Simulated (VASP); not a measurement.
# A vacancy on the O site in a supercell of HfO2, part 2 of 3

Wanted: what a vacancy on the O site costs in HfO2 and how the lattice relaxes round it. The start is a cell from a database of measured crystal structures.

VASP 6.6.1, plane waves and PAW; the level of theory is named at each step.

So far. Step 7 (Reference Hf): The run ended after 4 ionic steps, 0.037 eV below its first step, once forces and stress met EDIFFG = -0.02. Step 7 (Reference Hf): Energy at zero smearing: -21.08416 eV.

### Step 8. Relaxing the defect, charge 0

This step: PBEsol; plane waves and PAW (Hf, O) (VASP 6.6.1).

System of this step: Hf36O71. The cell holds 107 atoms: 36 Hf and 71 O. Its edges and angles: a = 14.194 Å, b = 10.646 Å, c = 10.646 Å, α = 60.0°, β = 60.0°, γ = 60.0°. It derives from HfO2. Nearest the centre at fractional (0.188, 0.250, 0.250): Hf5 at 2.16 Å, Hf11 at 2.19 Å, Hf13 at 2.20 Å, Hf14 at 2.20 Å, O81 at 2.47 Å, O75 at 2.49 Å, O84 at 2.51 Å, O73 at 2.54 Å.

Atoms within 3.3 Å of the defect's centre start slightly displaced, with symmetry off, so that a distortion can develop. The atoms relax at the host's fixed cell.

Input file INCAR:

```
SYSTEM = Hf36O71
PREC = Normal
ENCUT = 400
EDIFF = 1E-05
NELM = 120
ISMEAR = 0
SIGMA = 0.05
LREAL = Auto
ALGO = Fast
GGA = PS
NBANDS = 368
LASPH = .TRUE.
LORBIT = 11
LWAVE = True
LCHARG = .TRUE.
NCORE = 4
IBRION = 2
NSW = 50
ISIF = 2
EDIFFG = -0.03
POTIM = 0.4
MAXMIX = 40
ISYM = 0
```

Input file POSCAR:

```
Hf36O71
1.0
    0.0000000000     10.0368597064     10.0368597064
    7.5276447798      0.0000000000      7.5276447798
    7.5276447798      7.5276447798      0.0000000000
Hf O
36 71
Direct
    0.0000000000      0.0000000000      0.0000000000
    0.0000000000      0.0000000000      0.3333333300
    0.0000000000      0.0000000000      0.6666666700
    0.0000000000      0.3333333300      0.0000000000
    0.0012857500      0.3266536500      0.3307470400
    0.0000000000      0.3333333300      0.6666666700
    0.0000000000      0.6666666700      0.0000000000
    0.0000000000      0.6666666700      0.3333333300
[... 1 atom line left out ...]
    0.2500000000      0.0000000000      0.0000000000
    0.2509582900      0.9980877100      0.3312219800
    0.2500000000      0.0000000000      0.6666666700
    0.2519550800      0.3338509500      0.9968766800
    0.2481489600      0.3418348400      0.3307836200
[... 1 atom line left out ...]
    0.2500000000      0.6666666700      0.0000000000
[... 2 atom lines left out ...]
    0.5000000000      0.0000000000      0.0000000000
    0.5000000000      0.0000000000      0.3333333300
[... 1 atom line left out ...]
    0.5000000000      0.3333333300      0.0000000000
[... 14 atom lines left out ...]
    0.1875000000      0.2500000000      0.5833333300
    0.1875000000      0.2500000000      0.9166666700
    0.1875000000      0.5833333300      0.2500000000
[... 1 atom line left out ...]
    0.1875000000      0.5833333300      0.9166666700
    0.1875000000      0.9166666700      0.2500000000
    0.1875000000      0.9166666700      0.5833333300
[... 1 atom line left out ...]
    0.4375000000      0.2500000000      0.2500000000
[... 1 atom line left out ...]
    0.4375000000      0.2500000000      0.9166666700
[... 3 atom lines left out ...]
    0.4375000000      0.9166666700      0.2500000000
[... 1 atom line left out ...]
    0.4375000000      0.9166666700      0.9166666700
[... 9 atom lines left out ...]
    0.9375000000      0.2500000000      0.2500000000
    0.9375000000      0.2500000000      0.5833333300
[... 1 atom line left out ...]
    0.9375000000      0.5833333300      0.2500000000
    0.9375000000      0.5833333300      0.5833333300
[... 2 atom lines left out ...]
    0.9375000000      0.9166666700      0.5833333300
[... 1 atom line left out ...]
    0.0625000000      0.0833333300      0.0833333300
    0.0603754300      0.0827083800      0.4172628800
    0.0625000000      0.0833333300      0.7500000000
    0.0637353900      0.4130267900      0.0843883400
    0.0617372300      0.4170765700      0.4216785600
[... 1 atom line left out ...]
    0.0625000000      0.7500000000      0.0833333300
[... 2 atom lines left out ...]
    0.3113223400      0.0883093400      0.0835259400
    0.3161597900      0.0792475600      0.4188037500
[... 1 atom line left out ...]
    0.3145688200      0.4137534700      0.0813795800
    0.3125000000      0.4166666700      0.4166666700
    0.3125000000      0.4166666700      0.7500000000
[... 1 atom line left out ...]
    0.3125000000      0.7500000000      0.4166666700
[... 1 atom line left out ...]
    0.5625000000      0.0833333300      0.0833333300
[... 12 atom lines left out ...]
    0.8125000000      0.4166666700      0.4166666700
[... 3 atom lines left out ...]
    0.8125000000      0.7500000000      0.7500000000
```

Input file KPOINTS:

```
Automatic mesh
0
Gamma
1 2 2
0 0 0
```

The projector-augmented-wave data sets are Hf and O (PBE family, release 64).

The run is started by

```console
> mpirun -np 16 vasp_std
```

Elapsed: 13 min, on 16 MPI ranks of Intel Xeon 6975P-C (Granite Rapids), shared host; peak memory 4.4 GiB; 3.5 h of CPU time.

The steps of the relaxation (22 of 30):

```csv
step,energy less that of the first step (eV),largest force (eV/Å)
1,0.0000,1.4056
2,-0.2107,0.5199
4,-0.3163,0.3033
5,-0.3203,0.3216
7,-0.3581,0.1785
8,-0.3721,0.1107
9,-0.3722,0.1124
11,-0.3793,0.0895
12,-0.3837,0.0655
13,-0.3842,0.0925
15,-0.3886,0.0748
16,-0.3913,0.0488
18,-0.3941,0.0352
19,-0.3944,0.0544
20,-0.3961,0.0613
22,-0.3972,0.0392
23,-0.3972,0.0409
24,-0.3979,0.0372
26,-0.3985,0.0349
27,-0.3985,0.0345
29,-0.3988,0.0324
30,-0.3991,0.0225
```

The atoms that moved most (Å):

```csv
atom,dx,dy,dz,length
O82,0.019,-0.130,-0.009,0.132
O73,-0.013,0.017,0.109,0.111
O76,-0.104,-0.022,0.013,0.107
Hf14,-0.064,0.019,-0.063,0.092
O84,0.042,-0.009,-0.077,0.088
Hf5,0.052,0.028,0.059,0.083
O75,0.007,0.063,0.015,0.065
O68,0.016,0.057,-0.017,0.062
```

Numbers from this step:

| Item | Value |
| --- | --- |
| electronic cycles | 180 |
| electrons | 570 |
| free energy (TOTEN) | -1131.8899 eV |
| Fermi energy | 7.451 eV |

Valence density in the ac plane at fractional y = 0.250, through the centre, with atoms of O within 0.45 Å of it. It is the smooth field of the valence electrons, not physical close to the nuclei.

Ten even steps from '0' (0.1 e/Å³) to '9' (7.5 e/Å³), each cell a mean:
```
000000134310000000125420000000135420000000125420
000000038961000000027962000000038962000000027962
100000003663000000002663100000002663000000002563
000000000121000000000121000000000111000000000121
000000000000000000000000000000000000000000000000
000000000000000000000000000000000000000000000000
000000000000000000000000000000000000000000000000
000000000000000000000000000000000000000000000000
000000135420000000135410000000125420000000135410
000000037962000000037962000000027962000000037962
000000002563000000002663000000002663100000002663
000000000111000000000121000000000121000000000121
000000000000000000000000000000000000000000000000
000000000000000000000000000000000000000000000000
000000000000000000000000000000000000000000000000
000000000000000000000000000000000000000000000000
000000000000000000024420000000135410000000135410
000000000000000000027962000000037962000000038962
000000000000000000002673100000002663000000002663
000000000000000000000121000000000121000000000121
000000000000000000000000000000000000000000000000
000000000000000000000000000000000000000000000000
000000000000000000000000000000000000000000000000
000000000000000000000000000000000000000000000000
```
Columns run along a (14.2 Å), rows up along c (10.6 Å). Atoms in or near the plane, at fractional coordinates: O at (0.19, 0.59), O at (0.19, 0.91), O at (0.44, 0.25), O at (0.44, 0.58), O at (0.44, 0.92), O at (0.69, 0.25), O at (0.69, 0.58), O at (0.69, 0.92), O at (0.94, 0.25), O at (0.94, 0.58), O at (0.94, 0.92).

The run ended after 30 ionic steps, 0.399 eV below its first step, once the forces on the free atoms met EDIFFG = -0.03.

The 4 first neighbours (Hf) lie 2.17 Å from the site in the perfect crystal and 2.14 Å on average after the relaxation (-1.5 %).

### Step 9. Partial density of one level

Band 285 lies 2.55 eV above the host's valence-band top and is filled at this k-point; by the alignment of the summary it is the level farthest from both edges.

Input file INCAR:

```
SYSTEM = Hf36O71
PREC = Normal
ENCUT = 400
EDIFF = 1E-05
NELM = 120
ISMEAR = 0
SIGMA = 0.05
LREAL = Auto
ALGO = Fast
GGA = PS
NBANDS = 368
LASPH = .TRUE.
LWAVE = .FALSE.
LCHARG = .FALSE.
ISYM = 0
ISTART = 1
LPARD = .TRUE.
IBAND = 285
KPUSE = 1
LSEPB = .FALSE.
LSEPK = .FALSE.
```

Input file POSCAR:

```
Hf36O71
1.0
    0.0000000000     10.0368597064     10.0368597064
    7.5276447798      0.0000000000      7.5276447798
    7.5276447798      7.5276447798      0.0000000000
Hf O
36 71
Direct
    0.0000362141      0.9999769010      0.0000410057
    0.0002046032      0.0001647414      0.3325183657
    0.0002675988      0.0000936221      0.6670060296
    0.0002108607      0.3325651536      0.0002030891
    0.0030571209      0.3321145573      0.3321574761
    0.0000286775      0.3324017724      0.6673786663
    0.0002606806      0.6669399713      0.0000850332
    0.0000124125      0.6673234095      0.3325043088
[... 1 atom line left out ...]
    0.2491905721      0.0003223464      0.0003933350
    0.2492339066      0.0034024620      0.3321700343
    0.2492374471      0.0004667661      0.6668565186
    0.2492530074      0.3322035107      0.0033841021
    0.2491668962      0.3320543816      0.3319989990
[... 1 atom line left out ...]
    0.2492293157      0.6669256765      0.0004223299
[... 2 atom lines left out ...]
    0.5014601863      0.9994558143      0.9996336670
    0.5013615843      0.9995417804      0.3320524630
[... 1 atom line left out ...]
    0.5014262382      0.3319926627      0.9994912899
[... 14 atom lines left out ...]
    0.1871188237      0.2491322785      0.5861632904
    0.1869022384      0.2500333713      0.9144071691
    0.1871589845      0.5861719355      0.2491673531
[... 1 atom line left out ...]
    0.1867477951      0.5858596306      0.9154121971
    0.1869331455      0.9142805321      0.2500803603
    0.1867078113      0.9154105583      0.5859400454
[... 1 atom line left out ...]
    0.4403408409      0.2484111551      0.2483738966
[... 1 atom line left out ...]
    0.4393574957      0.2488743631      0.9166167012
[... 2 atom lines left out ...]
    0.4358364809      0.5785846946      0.9199054371
    0.4393579060      0.9165194532      0.2489412331
[... 11 atom lines left out ...]
    0.9362705275      0.2503072275      0.2503058334
    0.9375015045      0.2493272235      0.5832163452
[... 1 atom line left out ...]
    0.9374523354      0.5832042785      0.2493621647
[... 1 atom line left out ...]
    0.9387027940      0.5794239710      0.9226867209
[... 1 atom line left out ...]
    0.9387457912      0.9226312641      0.5794924854
[... 1 atom line left out ...]
    0.0626315994      0.0833364994      0.0833990525
    0.0672900195      0.0879044758      0.4103455392
    0.0618110077      0.0838037928      0.7505103033
    0.0672927332      0.4103232757      0.0879814403
    0.0664901752      0.4124824075      0.4124073996
[... 1 atom line left out ...]
    0.0618324931      0.7504489826      0.0838480089
[... 2 atom lines left out ...]
    0.3078200861      0.0883451039      0.0883386177
    0.3082630596      0.0886244855      0.4120055119
[... 1 atom line left out ...]
    0.3082114034      0.4120435816      0.0886355927
    0.3128755779      0.4156751795      0.4157962169
    0.3130396222      0.4159564210      0.7507714400
[... 1 atom line left out ...]
    0.3130549401      0.7507405835      0.4160628311
[... 1 atom line left out ...]
    0.5641501010      0.0819220207      0.0820588582
[... 12 atom lines left out ...]
    0.8103634062      0.4180515970      0.4181508411
[... 3 atom lines left out ...]
    0.8172688670      0.7488266855      0.7487922425
```

KPOINTS is that of step 8.

The WAVECAR or CHGCAR of an earlier step is read.

The run is started by

```console
> mpirun -np 16 vasp_std
```

Run time: 4.2 s. Hardware: 16 MPI ranks; 57 s of CPU time.

Partial charge density in the ac plane at fractional y = 0.250, through the centre, with atoms of O within 0.45 Å of it. It is the smooth field of the valence electrons, not physical close to the nuclei.

Ten even steps from '0' (0.00 Å⁻³) to '9' (0.15 Å⁻³), each cell a mean:
```
000000000000000000000000000000000000000000000000
000000000000000000000000000000000000000000000000
000000000000000000000000000000000000000000000000
000000000000000000000000000000000000000000000000
000000000000000000000000000000000000000000000000
000000000000000000000000000000000000000000000000
000000000000000000000000000000000000000000000000
000000000000000000000000000000000000000000000000
000000000000000000000000000000000000000000000000
000000000000000000000000000000000000000000000000
000000000000000000000000000000000000000000000000
000000000000000000000000000000000000000000000000
000000000000000000000000000000000000000000000000
000000100000000000000000000000000000000000000000
110123333210110000000000000000000000000000000000
110145666553101000000000000000000000000000000000
000147889987510000000000000000000000000000000000
000024789998631000000000000000000000000000000000
000001357998642000000000000000000000000000000000
000000135788642100000000000000000000000000000000
000000001356532100000000000000000000000000000000
000000000012221000000000000000000000000000000000
000000000000000000000000000000000000000000000000
000000000000111000000000000000000000000000000000
```
Columns run along a (14.2 Å), rows up along c (10.6 Å). Atoms in or near the plane, at fractional coordinates: O at (0.19, 0.59), O at (0.19, 0.91), O at (0.44, 0.25), O at (0.44, 0.58), O at (0.44, 0.92), O at (0.69, 0.25), O at (0.69, 0.58), O at (0.69, 0.92), O at (0.94, 0.25), O at (0.94, 0.58), O at (0.94, 0.92).

(Part 2 of 3 ends here.)

[Lines on the potential files, build, host, timing and source positions are cut from VASP's logs without a mark.]

[Logs are printed without paths, hosts, clocks, repeated set-up lines and the standing remarks that a program may print on its own settings, such as how far it seeks lower states.]

[Hosts, paths, dates, database ids (printed as entryN), source tags and the programs' standing remarks are cut or masked in the printed files.]

[In band tables of VASP the shares of atoms and orbitals are scaled to a sum of 1 inside the atoms' spheres.]

[Runs that stopped without an error message from VASP are left out.]
